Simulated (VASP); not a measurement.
# MgSc in VASP: notebook, part 2 of 2

VASP 6.6.1.

## (4) Single point, r2SCAN

POSCAR reads:

```
MgSc
1.0
    7.1929024800      0.0000000000      0.0000000000
    0.0000000000      7.1929024800      0.0000000000
    0.0000000000      0.0000000000      3.5964512400
Mg Sc
4 4
Direct
   -0.0068225588      0.0142758782     -0.0131749319
    0.0034182307      0.4975350368     -0.0036491528
    0.5036683050      0.0095654015      0.0052732538
    0.5021433295      0.5022692870      0.0040011664
    0.2496131436      0.2424676276      0.4998899971
    0.2497107399      0.7491630833      0.5020360015
    0.7459934310      0.2495963215      0.5054082146
    0.7533812693      0.7459892602      0.4967468988
```

INCAR.step1 reads:

```
  PREC = Accurate
  ENCUT = 580
  ISMEAR = 1
  SIGMA = 0.1
  LREAL = False
  LASPH = True
  NELM = 120
  NBANDS = 36
  GGA = PE
  ALGO = Normal
  EDIFF = 1E-5
  LWAVE = True
  LCHARG = False
  GGA_COMPAT = False
```

INCAR.step2 reads:

```
  PREC = Accurate
  ENCUT = 580
  EDIFF = 1E-6
  ISMEAR = 1
  SIGMA = 0.1
  LREAL = False
  LASPH = True
  NELM = 120
  ALGO = Normal
  ISIF = 2
  LWAVE = False
  LCHARG = False
  METAGGA = R2SCAN
  LMIXTAU = True
  NBANDS = 36
  ISTART = 1
  GGA_COMPAT = False
```

KPOINTS reads:

```
Automatic mesh
0
Gamma
  1 1 2
```

On the command line:

```
$ cat potpaw_PBE.64/Mg/POTCAR potpaw_PBE.64/Sc_sv/POTCAR > POTCAR
$ cp INCAR.step1 INCAR
$ mpirun -np 1 vasp_std > vasp.out
$ cp INCAR.step2 INCAR
$ mpirun -np 1 vasp_std > vasp.out
```

Wall time 84 s (1 thread of Intel Xeon Platinum 8375C at 2.90GHz (Ice Lake), shared host); peak memory 0.3 GiB.

The run converged. Its results:

```
Free energy            : -62.2831 eV
Pressure               : 1.1 GPa
Largest force          : 0.379 eV/Å
Band gap on the k mesh : zero (bands 26 and 27 overlap by 0.27 eV)
```

Forces on the atoms (eV/Å):
```
Mg   0.100 -0.285  0.229
Mg   0.018  0.071  0.040
Mg   0.013 -0.321 -0.109
Mg  -0.182  0.108 -0.084
Sc   0.055  0.177 -0.061
Sc  -0.017  0.063  0.026
Sc   0.054  0.119 -0.039
Sc  -0.040  0.067 -0.002
```

Stress tensor (GPa, compression positive):
```
 1.43 -0.06  0.00
-0.06  0.64  0.08
 0.00  0.08  1.32
```

Levels at points of the mesh, in eV from the Fermi level:
```tsv
k point	band 23	band 24	band 25	band 26	band 27	band 28	band 29	band 30	band 31	band 32
(0.00, 0.00, 0.00)	-0.08	-0.03	0.00	0.23	0.23	0.86	0.86	1.67	1.67	1.67
(0.00, 0.00, 0.50)	-0.65	-0.08	-0.06	-0.04	-0.04	-0.03	0.00	0.86	1.66	1.67
```

Caveat: the k points lie up to 0.87 Å⁻¹ apart; the PAW data sets were made with another functional, which shifts forces and pressure a little.

## (5) Molecular dynamics, r2SCAN

POSCAR reads:

```
MgSc
1.0
    7.1929024800      0.0000000000      0.0000000000
    0.0000000000      7.1929024800      0.0000000000
    0.0000000000      0.0000000000      3.5964512400
Mg Sc
4 4
Direct
    0.0000000000      0.0000000000      0.0000000000
    0.0000000000      0.5000000000      0.0000000000
    0.5000000000      0.0000000000      0.0000000000
    0.5000000000      0.5000000000      0.0000000000
    0.2500000000      0.2500000000      0.5000000000
    0.2500000000      0.7500000000      0.5000000000
    0.7500000000      0.2500000000      0.5000000000
    0.7500000000      0.7500000000      0.5000000000
```

INCAR.step1 reads:

```
  PREC = Normal
  ENCUT = 490
  ISMEAR = 1
  SIGMA = 0.1
  LREAL = F
  LASPH = T
  NELM = 120
  NBANDS = 36
  ISYM = 0
  GGA = PE
  ALGO = Normal
  EDIFF = 1E-5
  LWAVE = T
  LCHARG = F
  GGA_COMPAT = F
  NELMIN = 4
  MAXMIX = 40
```

INCAR.step2 reads:

```
  PREC = Normal
  ENCUT = 490
  EDIFF = 1E-5
  ISMEAR = 1
  SIGMA = 0.1
  LREAL = F
  LASPH = T
  NELM = 120
  ALGO = Normal
  ISIF = 2
  LWAVE = F
  LCHARG = F
  METAGGA = R2SCAN
  LMIXTAU = T
  NBANDS = 36
  IBRION = 0
  NSW = 12
  POTIM = 2.0
  TEBEG = 100.0
  TEEND = 100.0
  ISYM = 0
  NELMIN = 4
  RANDOM_SEED = 739 0 0
  MDALGO = 1
  ANDERSEN_PROB = 0.0
  ISTART = 1
  GGA_COMPAT = F
  MAXMIX = 40
```

KPOINTS is that of step 4.

Potentials or basis: VASP PAW PBE potentials, release 64 (Mg, Sc_sv).

On the command line:

```
$ cat potpaw_PBE.64/Mg/POTCAR potpaw_PBE.64/Sc_sv/POTCAR > POTCAR
$ cp INCAR.step1 INCAR
$ mpirun -np 1 vasp_std > vasp.out
$ cp INCAR.step2 INCAR
$ mpirun -np 1 vasp_std > vasp.out
```

OUTCAR:

```text
PREC = Normal
   ENCUT = 490
   EDIFF = 1E-5
   ISMEAR = 1
   LREAL = F
   LASPH = T
   NELM = 120
   ISIF = 2
   METAGGA = R2SCAN
   IBRION = 0
   NSW = 12
   POTIM = 2.0
   TEBEG = 100.0
   ISYM = 0
   NELMIN = 4
   ISTART = 1

 ion  position               nearest neighbor table
   1  0.000  0.000  0.000-   5 3.11   6 3.11   7 3.11   8 3.11   5 3.11   6 3.11   7 3.11   8 3.11
                             2 3.60   3 3.60   2 3.60   3 3.60
   2  0.000  0.500  0.000-   5 3.11   6 3.11   7 3.11   8 3.11   5 3.11   6 3.11   7 3.11   8 3.11
                             1 3.60   4 3.60   1 3.60   4 3.60
   3  0.500  0.000  0.000-   5 3.11   6 3.11   7 3.11   8 3.11   5 3.11   6 3.11   7 3.11   8 3.11
                             1 3.60   4 3.60   4 3.60   1 3.60
   4  0.500  0.500  0.000-   5 3.11   6 3.11   7 3.11   8 3.11   5 3.11   6 3.11   7 3.11   8 3.11
                             2 3.60   3 3.60   3 3.60   2 3.60
   5  0.250  0.250  0.500-   1 3.11   2 3.11   3 3.11   4 3.11   1 3.11   2 3.11   3 3.11   4 3.11

   6  0.250  0.750  0.500-   1 3.11   2 3.11   3 3.11   4 3.11   1 3.11   2 3.11   3 3.11   4 3.11

   7  0.750  0.250  0.500-   1 3.11   2 3.11   3 3.11   4 3.11   1 3.11   2 3.11   3 3.11   4 3.11

   8  0.750  0.750  0.500-   1 3.11   2 3.11   3 3.11   4 3.11   1 3.11   2 3.11   3 3.11   4 3.11

IMPORTANT INFORMATION: All symmetrisations will be switched off!
NOSYMM: (Re-)initialisation of all symmetry stuff for point group C_1.

----------------------------------------------------------------------------------------

                                     Primitive cell

[... 277 lines left out ...]
  nose potential ES     =         0.000000
  nose kinetic   EPS    =         0.000000
  ---------------------------------------------------
  total energy   ETOTAL =       -62.230745 eV

[... ionic steps 4 to 9 ...]

--------------------------------------- Ionic step       10  -------------------------------------------

 number of electron      52.0000006 magnetization

------------------------ aborting loop because EDIFF is reached ----------------------------------------
[... 99 lines left out ...]
--------------------------------------- Ionic step       12  -------------------------------------------

 number of electron      51.9999997 magnetization

 Free energy of the ion-electron system (eV)
  ---------------------------------------------------
  ext. energy  EPLUGINS =         0.00000000
  ---------------------------------------------------
  free energy    TOTEN  =       -62.28697855 eV

  energy without entropy =      -62.22044971  energy(sigma->0) =      -62.26480227

 E-fermi :   2.6941     XC(G=0):  -9.9697

 val. band max:        2.6744500012   @ k =   0.0000   0.0000   0.0000
 cond. band min:       2.6974488955   @ k =   0.0000   0.0000   0.5000
 fundamental gap:      0.0229988943
 Fermi energy:         2.6941081480

 k-point     1 :       0.0000    0.0000    0.0000
  band No.  band energies     occupation
      1     -49.2597      2.00000
      2     -49.2338      2.00000
      3     -49.1895      2.00000
      4     -49.1726      2.00000
      5     -26.9092      2.00000
      6     -26.8979      2.00000
[... 28 lines left out ...]
     35       4.6689     -0.00000
     36       5.4775      0.00000

 k-point     2 :       0.0000    0.0000    0.5000
  band No.  band energies     occupation
      1     -49.2538      2.00000
      2     -49.2279      2.00000
      3     -49.1835      2.00000
      4     -49.1667      2.00000
      5     -26.9098      2.00000
      6     -26.8993      2.00000
[... 69 lines left out ...]
  ENERGY OF THE ELECTRON-ION-THERMOSTAT SYSTEM (eV)
  ---------------------------------------------------
% ion-electron   TOTEN  =       -62.286979  see above
  kinetic energy EKIN   =         0.056290
  kin. lattice  EKIN_LAT=         0.000000  (temperature   62.21 K)
  nose potential ES     =         0.000000
  nose kinetic   EPS    =         0.000000
  ---------------------------------------------------
  total energy   ETOTAL =       -62.230689 eV
```

OUTCAR.step1:

```text
PREC = Normal
   ENCUT = 490
   ISMEAR = 1
   LREAL = F
   LASPH = T
[... 267 lines left out ...]
      1.79823      1.79823      1.79823         0.000304      0.000039     -0.000190
      1.79823      5.39468      1.79823        -0.000032     -0.000151      0.000040
      5.39468      1.79823      1.79823        -0.000087      0.000169      0.000040
      5.39468      5.39468      1.79823        -0.000012     -0.000120     -0.000062
 -----------------------------------------------------------------------------------
    total drift:                                0.000337     -0.000116     -0.000324

  FREE ENERGIE OF THE ION-ELECTRON SYSTEM (eV)
  ---------------------------------------------------
  free  energy   TOTEN  =       -31.1103089147 eV

  energy  without entropy=      -31.0468233623  energy(sigma->0) =      -31.08914706
```

Wall time 4.1 min (1 thread of Intel Xeon Platinum 8375C at 2.90GHz (Ice Lake), shared host); peak memory 0.22 GiB.

The path:
```csv
step,potential energy change (eV),largest force (eV/Å),pressure (GPa),volume (Å³),temperature (K)
1,0.0000,0.0004,1.00,186.07,100
2,0.0004,0.0259,1.00,186.07,100
3,0.0014,0.0519,0.97,186.07,98
4,0.0032,0.0778,1.00,186.07,96
5,0.0056,0.1035,1.06,186.07,94
6,0.0086,0.1287,1.04,186.07,91
7,0.0120,0.1535,0.99,186.07,87
8,0.0160,0.1774,1.05,186.07,82
9,0.0202,0.2004,1.01,186.07,78
10,0.0248,0.2226,0.96,186.07,73
11,0.0295,0.2431,1.01,186.07,68
12,0.0342,0.2622,0.99,186.07,62
```

Caveat: the k points lie up to 0.87 Å⁻¹ apart; the PAW data sets were made with another functional, which shifts forces and pressure a little.

## (6) Overview

| task | cell | cutoff (eV) | gap on the mesh (eV) | pressure (GPa) | largest force (eV/Å) |
| --- | --- | --- | --- | --- | --- |
| single point | as given, atomic positions A | 580 | none | 1.0 | 0.14 |
| single point | as given, atomic positions B | 580 | none | 1.0 | 0.27 |
| single point | as given, atomic positions C | 580 | none | 1.1 | 0.38 |
| molecular dynamics | as given, atomic positions D | 490 | - | - | - |

Alike in all rows: level r2SCAN; potentials or basis VASP PAW PBE potentials, release 64 (Mg, Sc_sv); no spin polarisation; k mesh 1 × 1 × 2; smearing methfessel-paxton 0.1 eV.

Caveats: all runs use coarse meshes; the PAW data sets were made with another functional, which shifts forces and pressure a little.

Total energies depend on the potentials used, so only differences within one code and one set of settings carry meaning.
